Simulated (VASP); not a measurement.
# Co3Sn2S2 with PBEsol + U: from relaxation to properties

What structure and properties does PBEsol + U give Co3Sn2S2, and how near are they to the measured ones? The steps: full relaxation (PBEsol + U), second relaxation, density, ELF and potential (PBEsol + U), bands along the symmetry lines (PBEsol + U), total and projected DOS (PBEsol + U) and zone-centre phonons (PBEsol + U). The start is a cell from a database of measured crystal structures.

Program: VASP 6.6.1. Level of theory: PBEsol, DFT+U (Co d 5 eV), spin-polarised from a ferromagnetic start; plane waves and PAW (Co, Sn_d, S). Results are calculated unless marked as measured.

**What experiment says.**

For Co3Sn2S2, rhombohedral shandite-type (polycrystalline, solid-state reaction, 10 K), “Unusual exchange couplings and intermediate temperature Weyl state in Co3Sn2S2” (2021, arxiv:2102.07050) gives, by neutron powder diffraction, Rietveld: lattice constant a (a, hexagonal setting) 5.359 ± 0.003 Å; lattice constant c (c, hexagonal setting) 13.115 ± 0.002 Å.

For Co3Sn2S2, rhombohedral shandite (co-aligned flux-grown single crystals, 8 K), “Spin Excitations and Spin Wave Gap in the Ferromagnetic Weyl Semimetal Co3Sn2S2” (2020, arxiv:2006.07339) gives, by elastic neutron scattering, (1,0,1) Bragg peak: moment of Co (ordered moment per Co atom) 0.28 ± 0.02 μB [estimated from magnetic-to-nuclear intensity ratio of a single Bragg peak; filter leakage …].

## (1) The structure

Before any relaxation, the start is as follows. The structure is trigonal, space group R-3m (No. 166). Conventional cell: a = 5.357 Å, b = 5.357 Å, c = 13.127 Å, α = 90.00°, β = 90.00°, γ = 120.00°. Nearest to Co lie 2 S at 2.17 Å. Nearest to Sn lie 6 Co at 2.68 Å and 2 S at 2.85 Å. Sn has 6 Co at 2.68 Å and 6 S at 3.16 Å nearest. S has 3 Co at 2.17 Å and 4 Sn at 2.85 to 3.16 Å nearest. Farther neighbours and most contacts between anions are not listed.

## (2) Full relaxation (PBEsol + U)

The start need not lie at this functional's minimum. ISIF = 3 frees volume, shape and positions, and EDIFFG sets the threshold on forces and stress at which the search stops. PBEsol restores the gradient expansion of exchange and is tuned for the cells of solids. A Hubbard U penalises fractional filling of the localised shell, which semilocal functionals favour.

Input file INCAR:

```
SYSTEM = Co3Sn2S2
PREC = Accurate
ENCUT = 400
EDIFF = 1E-06
NELM = 100
ISMEAR = 0
SIGMA = 0.05
LREAL = .FALSE.
ALGO = Normal
GGA = PS
NBANDS = 45
ISPIN = 2
MAGMOM = 2 2 2 0 0 0 0
LDAU = .TRUE.
LDAUTYPE = 2
LDAUL = 2 -1 -1
LDAUU = 5 0 0
LDAUJ = 0 0 0
LDAUPRINT = 1
LASPH = .TRUE.
LMAXMIX = 4
LORBIT = 11
LWAVE = .FALSE.
LCHARG = .FALSE.
KPAR = 4
IBRION = 2
NSW = 60
ISIF = 3
EDIFFG = -0.01
```

Input file POSCAR:

```
Co3Sn2S2
1.0
    2.6786950000      1.5465452793      4.3758000000
   -2.6786950000      1.5465452793      4.3758000000
    0.0000000000     -3.0930905587      4.3758000000
Co Sn S
3 2 2
Direct
    0.0000000000      0.0000000000      0.5000000000
    0.5000000000      0.0000000000      0.0000000000
    0.0000000000      0.5000000000      0.0000000000
    0.5000000000      0.5000000000      0.5000000000
    0.0000000000      0.0000000000      0.0000000000
    0.2830000000      0.2830000000      0.2830000000
    0.7170000000      0.7170000000      0.7170000000
```

Input file KPOINTS:

```
Automatic mesh
0
Gamma
6 6 6
0 0 0
```

The projector-augmented-wave data sets are Co, Sn_d and S (PBE family, release 64).

Launch:

```console
> mpirun -np 4 vasp_std
```

What it wrote:

```text
[banner, memory and clock lines left out]
running    4 mpi-ranks, on    1 nodes
 distrk:  each k-point on    1 cores,    4 groups
 distr:  one band on    1 cores,    1 groups

 POSCAR found type information on POSCAR CoSnS
 POSCAR found :  3 types and       7 ions
|                                                                             |
|               ----> ADVICE to this user running VASP <----                  |
|                                                                             |
|     You enforced a specific xc type in the INCAR file but a different       |
|     [... a line on the potential file left out ...]
|     I HOPE YOU KNOW WHAT YOU ARE DOING!                                     |
|                                                                             |

 LDA part: xc-table for (Slater+PW92), standard interpolation
 POSCAR, INCAR and KPOINTS ok, starting setup
 FFT: planning ... GRIDC
 FFT: planning ... GRID_SOFT
 FFT: planning ... GRID
 WAVECAR not read
 entering main loop
       N       E                     dE             d eps       ncg     rms          rms(c)
DAV:   1     0.622339451029E+03    0.62234E+03   -0.25298E+04  5859   0.179E+03
DAV:   2     0.654685957473E+02   -0.55687E+03   -0.53148E+03  5760   0.480E+02
DAV:   3    -0.264526028203E+02   -0.91921E+02   -0.87922E+02  6154   0.185E+02
DAV:   4    -0.320644050363E+02   -0.56118E+01   -0.55151E+01  6642   0.476E+01
DAV:   5    -0.322469765254E+02   -0.18257E+00   -0.18240E+00  7551   0.841E+00    0.233E+01
DAV:   6    -0.347553004769E+02   -0.25083E+01   -0.30284E+01  6564   0.670E+01    0.208E+01
DAV:   7    -0.310396824236E+02    0.37156E+01   -0.12462E+01  6713   0.528E+01    0.830E+00
DAV:   8    -0.316622348719E+02   -0.62255E+00   -0.17871E+00  7987   0.120E+01    0.588E+00
DAV:   9    -0.317758451544E+02   -0.11361E+00   -0.39789E-01  7268   0.661E+00    0.238E+00
DAV:  10    -0.318765809868E+02   -0.10074E+00   -0.18329E-01  8947   0.394E+00    0.121E+00
DAV:  11    -0.319813940025E+02   -0.10481E+00   -0.10952E-01  7790   0.253E+00    0.109E+00
DAV:  12    -0.320159499257E+02   -0.34556E-01   -0.28135E-02  7202   0.148E+00    0.107E+00
DAV:  13    -0.320376175027E+02   -0.21668E-01   -0.13490E-02  7944   0.940E-01    0.996E-01
DAV:  14    -0.320928766271E+02   -0.55259E-01   -0.52821E-02  8324   0.240E+00    0.776E-01
DAV:  15    -0.321393646149E+02   -0.46488E-01   -0.12953E-01  8048   0.406E+00    0.485E-01
DAV:  16    -0.321462395914E+02   -0.68750E-02   -0.39291E-02  6977   0.236E+00    0.307E-01
DAV:  17    -0.321448731686E+02    0.13664E-02   -0.77790E-03  7122   0.719E-01    0.317E-01
DAV:  18    -0.321490212258E+02   -0.41481E-02   -0.34237E-03  8126   0.923E-01    0.115E-01
DAV:  19    -0.321498862193E+02   -0.86499E-03   -0.25492E-03  7795   0.463E-01    0.846E-02
DAV:  20    -0.321499675374E+02   -0.81318E-04   -0.72670E-04  6308   0.206E-01    0.621E-02
DAV:  21    -0.321500484513E+02   -0.80914E-04   -0.84421E-05  7623   0.110E-01    0.255E-02
DAV:  22    -0.321500707451E+02   -0.22294E-04   -0.91149E-05  7782   0.110E-01    0.223E-02
DAV:  23    -0.321500793186E+02   -0.85735E-05   -0.31293E-05  6124   0.530E-02    0.138E-02
DAV:  24    -0.321500817143E+02   -0.23956E-05   -0.73077E-06  7052   0.301E-02    0.472E-03
DAV:  25    -0.321500826115E+02   -0.89727E-06   -0.35826E-06  5150   0.135E-02
   1 F= -.32150083E+02 E0= -.32148717E+02  d E =-.321501E+02  mag=     3.0464
 curvature:   0.00 expect dE= 0.000E+00 dE for cont linesearch  0.000E+00
 trial: gam= 0.00000 g(F)=  0.147E-01 g(S)=  0.336E-01 ort = 0.000E+00 (trialstep = 0.100E+01)
 search vector abs. value=  0.484E-01
 bond charge predicted
       N       E                     dE             d eps       ncg     rms          rms(c)
DAV:   1    -0.325996357628E+02   -0.44955E+00   -0.86761E+00  6722   0.324E+01    0.504E+00
DAV:   2    -0.325140002627E+02    0.85636E-01   -0.30788E+00  6693   0.255E+01    0.441E+00
DAV:   3    -0.321956460449E+02    0.31835E+00   -0.10696E+00  6539   0.155E+01    0.154E+00
DAV:   4    -0.321704746229E+02    0.25171E-01   -0.13885E-01  7518   0.302E+00    0.709E-01
DAV:   5    -0.321680970570E+02    0.23776E-02   -0.95659E-03  7179   0.110E+00    0.329E-01
DAV:   6    -0.321677555757E+02    0.34148E-03   -0.31137E-03  6947   0.335E-01    0.125E-01
DAV:   7    -0.321677566942E+02   -0.11184E-05   -0.53886E-04  7665   0.237E-01    0.850E-02
DAV:   8    -0.321678381240E+02   -0.81430E-04   -0.24945E-04  7587   0.116E-01    0.473E-02
DAV:   9    -0.321678709086E+02   -0.32785E-04   -0.55933E-05  7319   0.630E-02    0.223E-02
DAV:  10    -0.321678773431E+02   -0.64345E-05   -0.16695E-05  6312   0.273E-02    0.113E-02
DAV:  11    -0.321678821704E+02   -0.48273E-05   -0.30103E-06  5397   0.151E-02    0.696E-03
DAV:  12    -0.321678852623E+02   -0.30920E-05   -0.19689E-06  4648   0.129E-02    0.461E-03
DAV:  13    -0.321678883517E+02   -0.30894E-05   -0.25512E-06  5204   0.199E-02    0.269E-03
DAV:  14    -0.321678895310E+02   -0.11792E-05   -0.30384E-06  4702   0.117E-02    0.206E-03
DAV:  15    -0.321678899959E+02   -0.46494E-06   -0.63380E-07  3791   0.720E-03
   2 F= -.32167890E+02 E0= -.32166425E+02  d E =-.178074E-01  mag=     3.2571
[...]
3 F= -.32168644E+02 E0= -.32166894E+02  d E =-.185616E-01  mag=     3.2132
[...]
4 F= -.32168648E+02 E0= -.32166915E+02  d E =-.185657E-01  mag=     3.2169
[...]
5 F= -.32170160E+02 E0= -.32168470E+02  d E =-.151184E-02  mag=     3.2267
 trial-energy change:   -0.001512  1 .order   -0.001531   -0.002164   -0.000898
 step:   1.7897(harm=  1.6507)  dis= 0.01014  next Energy=   -32.170531 (dE=-0.188E-02)
 bond charge predicted
       N       E                     dE             d eps       ncg     rms          rms(c)
DAV:   1    -0.321759048282E+02   -0.57448E-02   -0.15469E-01  7282   0.347E+00    0.550E-01
DAV:   2    -0.321741614741E+02    0.17434E-02   -0.38434E-02  6958   0.262E+00    0.450E-01
DAV:   3    -0.321709686228E+02    0.31929E-02   -0.11410E-02  6620   0.166E+00    0.174E-01
DAV:   4    -0.321705291135E+02    0.43951E-03   -0.21078E-03  7584   0.356E-01    0.812E-02
DAV:   5    -0.321704739268E+02    0.55187E-04   -0.17834E-04  7571   0.145E-01    0.419E-02
DAV:   6    -0.321704704635E+02    0.34633E-05   -0.12611E-04  7600   0.590E-02    0.154E-02
DAV:   7    -0.321704691717E+02    0.12918E-05   -0.20957E-05  6844   0.380E-02    0.122E-02
DAV:   8    -0.321704693283E+02   -0.15660E-06   -0.36405E-06  5573   0.938E-03
   6 F= -.32170469E+02 E0= -.32168805E+02  d E =-.182104E-02  mag=     3.2353
 curvature:  -0.84 expect dE=-0.371E-04 dE for cont linesearch -0.106E-04
 trial: gam= 0.00000 g(F)=  0.105E-05 g(S)=  0.433E-04 ort =-0.173E-03 (trialstep = 0.113E+01)
 search vector abs. value=  0.444E-04
 reached required accuracy - stopping structural energy minimisation
```

Run time: 5.2 min. Hardware: 4 MPI ranks of AMD EPYC 9R14 (Zen 4), shared host; peak memory 1.3 GiB; 20 min of CPU time.

Lines that name or quote the potential files are left out of all logs, and their timing lines are given in words.

(Part 1 of 7 ends here.)

[Lines on the potential files, build, host, timing and source positions are cut from VASP's logs without a mark.]

[Logs are printed without paths, hosts, clocks, repeated set-up lines and the standing remarks that a program may print on its own settings, such as how far it seeks lower states.]

[Hosts, paths, dates, database ids (printed as entryN), source tags and the programs' standing remarks are cut or masked in the printed files.]

[A measured line is paired with the nearest computed mode of its activity, which favours agreement.]

[In band tables of VASP the shares of atoms and orbitals are scaled to a sum of 1 inside the atoms' spheres.]
